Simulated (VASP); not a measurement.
# Al2O3 (Corundum): NMR shieldings, part 3 of 5

Aim: NMR shielding tensors and field gradients of Al2O3 (Corundum). The cell has space group R-3c. The start is a cell from a database of measured crystal structures.

VASP 6.6.1, plane waves and PAW; the level of theory is named at each step.

So far. Step 2 (Ground state): The cell has a gap of 6.21 eV on this mesh and a pressure of +7.2 GPa, which holds the misfit of the given cell and coordinates with this functional, and any error of cutoff, mesh and data sets.

**3. Shielding tensors (continued)**

Level of this step: chemical shifts by linear response (GIPAW), PBE; plane waves and PAW (Al, O) (VASP).

Parts of OUTCAR (step 3):

```text
 Found     13 irreducible k-points:

   k-points           NKPTS =     13   k-points in BZ     NKDIM =     13   number of bands    NBANDS=     34

   ENCUT  =  560.0 eV  41.16 Ry    6.42 a.u.   9.90  9.90  9.90*2*pi/ulx,y,z

   NELECT =      48.0000    total number of electrons

  Total        3.8479752      3.8479752      3.5155952      0.0000000     -0.0000000     -0.0000000
  in kB       72.5156922     72.5156922     66.2519395      0.0000000     -0.0000000     -0.0000000
  external PRESSURE =      70.4277746 kB  Pullay stress =       0.0000000 kB

  energy-cutoff  :      560.00
  volume of cell :       85.02
      direct lattice vectors                 reciprocal lattice vectors
     2.380250000  1.374237978  4.331866667     0.210061968  0.121279334  0.076949121
    -2.380250000  1.374237978  4.331866667    -0.210061968  0.121279334  0.076949121
     0.000000000 -2.748475957  4.331866667     0.000000000 -0.242558668  0.076949121

 POSITION                                       TOTAL-FORCE (eV/Angst)
 -----------------------------------------------------------------------------------
      0.00000     -0.00000      4.57653         0.000000      0.000000     -0.024696
      0.00000     -0.00000      1.92127         0.000000     -0.000000      0.024696
      0.00000     -0.00000      8.41907         0.000000     -0.000000      0.024696
      0.00000     -0.00000     11.07433         0.000000      0.000000     -0.024696
     -0.92030      1.37424      7.58077        -0.027335     -0.000000     -0.000000
     -0.72998     -1.48412      7.58077         0.013667     -0.023673     -0.000000
      1.65027      0.10988      7.58077         0.013667      0.023673     -0.000000
      0.92030     -1.37424      5.41483         0.027335      0.000000     -0.000000
      0.72998      1.48412      5.41483        -0.013667      0.023673     -0.000000
     -1.65027     -0.10988      5.41483        -0.013667     -0.023673     -0.000000
 -----------------------------------------------------------------------------------
    total drift:                               -0.000000      0.000000     -0.000000

 Electric field gradients after diagonalization (V/A^2)
 (convention: |V_zz| > |V_xx| > |V_yy|)
----------------------------------------------------------------------
 ion       V_xx      V_yy      V_zz     asymmetry (V_yy - V_xx)/ V_zz
----------------------------------------------------------------------
   1      -3.168    -3.168     6.337       0.000
   2      -3.168    -3.168     6.337       0.000
   3      -3.168    -3.168     6.337       0.000
   4      -3.168    -3.168     6.337       0.000
   5      28.067     9.385   -37.452       0.499
   6      28.067     9.385   -37.452       0.499
   7      28.067     9.385   -37.452       0.499
   8      28.067     9.385   -37.452       0.499
   9      28.067     9.385   -37.452       0.499
  10      28.067     9.385   -37.452       0.499
----------------------------------------------------------------------

  ORBITAL MAGNETIC SUSCEPTIBILITY, excluding core contribution
 -------------------------------------------------------------
  Approximate magnetic susceptibility, pGv (10^-6 cm^3/mole)
     1        -59.500944          0.000000          0.000000
     2          0.000000        -59.831357          0.539061
     3          0.000000          0.523714        -60.476690
 -------------------------------------------------------------
  Approximate magnetic susceptibility, vGv (10^-6 cm^3/mole)
     1        -57.255678          0.000000          0.000000
     2          0.000000        -57.864725          0.762745
     3          0.000000          0.775869        -57.822652

  CSA tensor (J. Mason, Solid State Nucl. Magn. Reson. 2, 285 (1993))
  for chemical shielding  (including the isotropic core contribution)

  BDIR labels direction of applied magnetic field (i.e. B0)
  For BDIR==1, B0 along x-axis, etc.
  Induced field listed along cartesian directions for each BDIR
 ------------------------------------------------------------------------------------------
                 EXCLUDING G=0 CONTRIBUTION              INCLUDING G=0 CONTRIBUTION
 ------------------------------------------------------------------------------------------
  ion  BDIR            X           Y           Z                X           Y           Z
          (   iso_shield        span        skew ) (   iso_shield        span        skew )
 ------------------------------------------------------------------------------------------
    1     1     535.3555     -2.1002     -0.0002         547.1159     -2.1002     -0.0002
          2       2.1012    535.3564     -0.0002           2.1012    547.1710     -0.0884
          3      -0.0006      0.0001    523.2333          -0.0006     -0.0856    535.1535
          (     531.3151     12.1233     -0.9998 ) (     543.1468     12.0188     -0.9907 )

    2     1     535.3555      2.1002      0.0002         547.1159      2.1002      0.0002
          2      -2.1012    535.3564     -0.0002          -2.1012    547.1710     -0.0884
          3       0.0006      0.0001    523.2333           0.0006     -0.0856    535.1535
          (     531.3151     12.1233     -0.9998 ) (     543.1468     12.0188     -0.9907 )

    3     1     535.3555     -2.1002     -0.0002         547.1159     -2.1002     -0.0002
          2       2.1012    535.3564     -0.0002           2.1012    547.1710     -0.0884
          3      -0.0006      0.0001    523.2333          -0.0006     -0.0856    535.1535
          (     531.3151     12.1233     -0.9998 ) (     543.1468     12.0188     -0.9907 )

    4     1     535.3555      2.1002      0.0002         547.1159      2.1002      0.0002
          2      -2.1012    535.3564     -0.0002          -2.1012    547.1710     -0.0884
          3       0.0006      0.0001    523.2333           0.0006     -0.0856    535.1535
          (     531.3151     12.1233     -0.9998 ) (     543.1468     12.0188     -0.9907 )

    5     1     167.9643      0.0000      0.0000         179.7248      0.0000      0.0000
          2       0.0000    161.2638     -2.8657           0.0000    173.0784     -2.9539
          3      -0.0000     -1.5519    164.3217          -0.0000     -1.6375    176.2418
          (     164.5166      7.8579     -0.3675 ) (     176.3483      7.8526     -0.4201 )

    6     1     162.9381     -2.9027      2.4828         174.6986     -2.9027      2.4828
          2      -2.9047    166.2894      1.4323          -2.9047    178.1040      1.3441
          3       1.3462      0.7735    164.3247           1.3462      0.6878    176.2448
          (     164.5174      7.8617     -0.3679 ) (     176.3491      7.8251     -0.3777 )

    7     1     162.9381      2.9027     -2.4828         174.6986      2.9027     -2.4828
          2       2.9047    166.2894      1.4323           2.9047    178.1040      1.3441
          3      -1.3462      0.7735    164.3247          -1.3462      0.6878    176.2448
          (     164.5174      7.8617     -0.3679 ) (     176.3491      7.8251     -0.3777 )

    8     1     167.9643      0.0000      0.0000         179.7248      0.0000      0.0000
          2       0.0000    161.2638     -2.8657           0.0000    173.0784     -2.9539
          3      -0.0000     -1.5519    164.3217          -0.0000     -1.6375    176.2418
          (     164.5166      7.8579     -0.3675 ) (     176.3483      7.8526     -0.4201 )

    9     1     162.9381     -2.9027      2.4828         174.6986     -2.9027      2.4828
          2      -2.9047    166.2894      1.4323          -2.9047    178.1040      1.3441
          3       1.3462      0.7735    164.3247           1.3462      0.6878    176.2448
          (     164.5174      7.8617     -0.3679 ) (     176.3491      7.8251     -0.3777 )

   10     1     162.9381      2.9027     -2.4828         174.6986      2.9027     -2.4828
          2       2.9047    166.2894      1.4323           2.9047    178.1040      1.3441
          3      -1.3462      0.7735    164.3247          -1.3462      0.6878    176.2448
          (     164.5174      7.8617     -0.3679 ) (     176.3491      7.8251     -0.3777 )
 ------------------------------------------------------------------------------------------

[... 5 parts as in an earlier step ...]

[... 2 further parts left out ...]
```

This step gave:

| Property | Result |
| --- | --- |
| free energy (TOTEN) | -74.7587 eV |
| Fermi energy | 6.273 eV |
| pressure | 7.043 GPa |

Valence and core; the G = 0 term is that of a spherical sample. NMR shielding, by row:

```tsv
atom	isotropic shielding (ppm)	span (ppm)	skew	isotropic shielding without the G = 0 term (ppm)
Al1	543.1	12.02	-0.9907	531.3
Al2	543.1	12.02	-0.9907	531.3
Al3	543.1	12.02	-0.9907	531.3
Al4	543.1	12.02	-0.9907	531.3
O5	176.3	7.853	-0.4201	164.5
O6	176.3	7.825	-0.3777	164.5
O7	176.3	7.825	-0.3777	164.5
O8	176.3	7.853	-0.4201	164.5
O9	176.3	7.825	-0.3777	164.5
O10	176.3	7.825	-0.3777	164.5
```

Ordered as |Vzz| ≥ |Vxx| ≥ |Vyy|, the program's way. Electric field gradients, by row:

```tsv
atom	Vxx (V/Å²)	Vyy (V/Å²)	Vzz (V/Å²)	asymmetry
Al1	-3.168	-3.168	6.337	0
Al2	-3.168	-3.168	6.337	0
Al3	-3.168	-3.168	6.337	0
Al4	-3.168	-3.168	6.337	0
O5	28.07	9.385	-37.45	0.499
O6	28.07	9.385	-37.45	0.499
O7	28.07	9.385	-37.45	0.499
O8	28.07	9.385	-37.45	0.499
O9	28.07	9.385	-37.45	0.499
O10	28.07	9.385	-37.45	0.499
```

What the underlying runs cost (VASP, PBE, Al2O3, 10 atoms), all on 4 MPI ranks of Intel Xeon 6975P-C (Granite Rapids), shared host:

| run | k-mesh | cutoff | runs | wall time |
| --- | --- | --- | --- | --- |
| SCF | 6×6×6 | 520 eV | 1 | 18 s |
| NMR shieldings and field gradients | 4×4×4 | 560 eV | 2 | 5.5 to 5.8 min each |

(Part 3 of 5 ends here.)

[Lines on the potential files, build, host, timing and source positions are cut from VASP's logs without a mark.]

[Logs are printed without paths, hosts, clocks, repeated set-up lines and the standing remarks that a program may print on its own settings, such as how far it seeks lower states.]

[Hosts, paths, dates, database ids (printed as entryN), source tags and the programs' standing remarks are cut or masked in the printed files.]
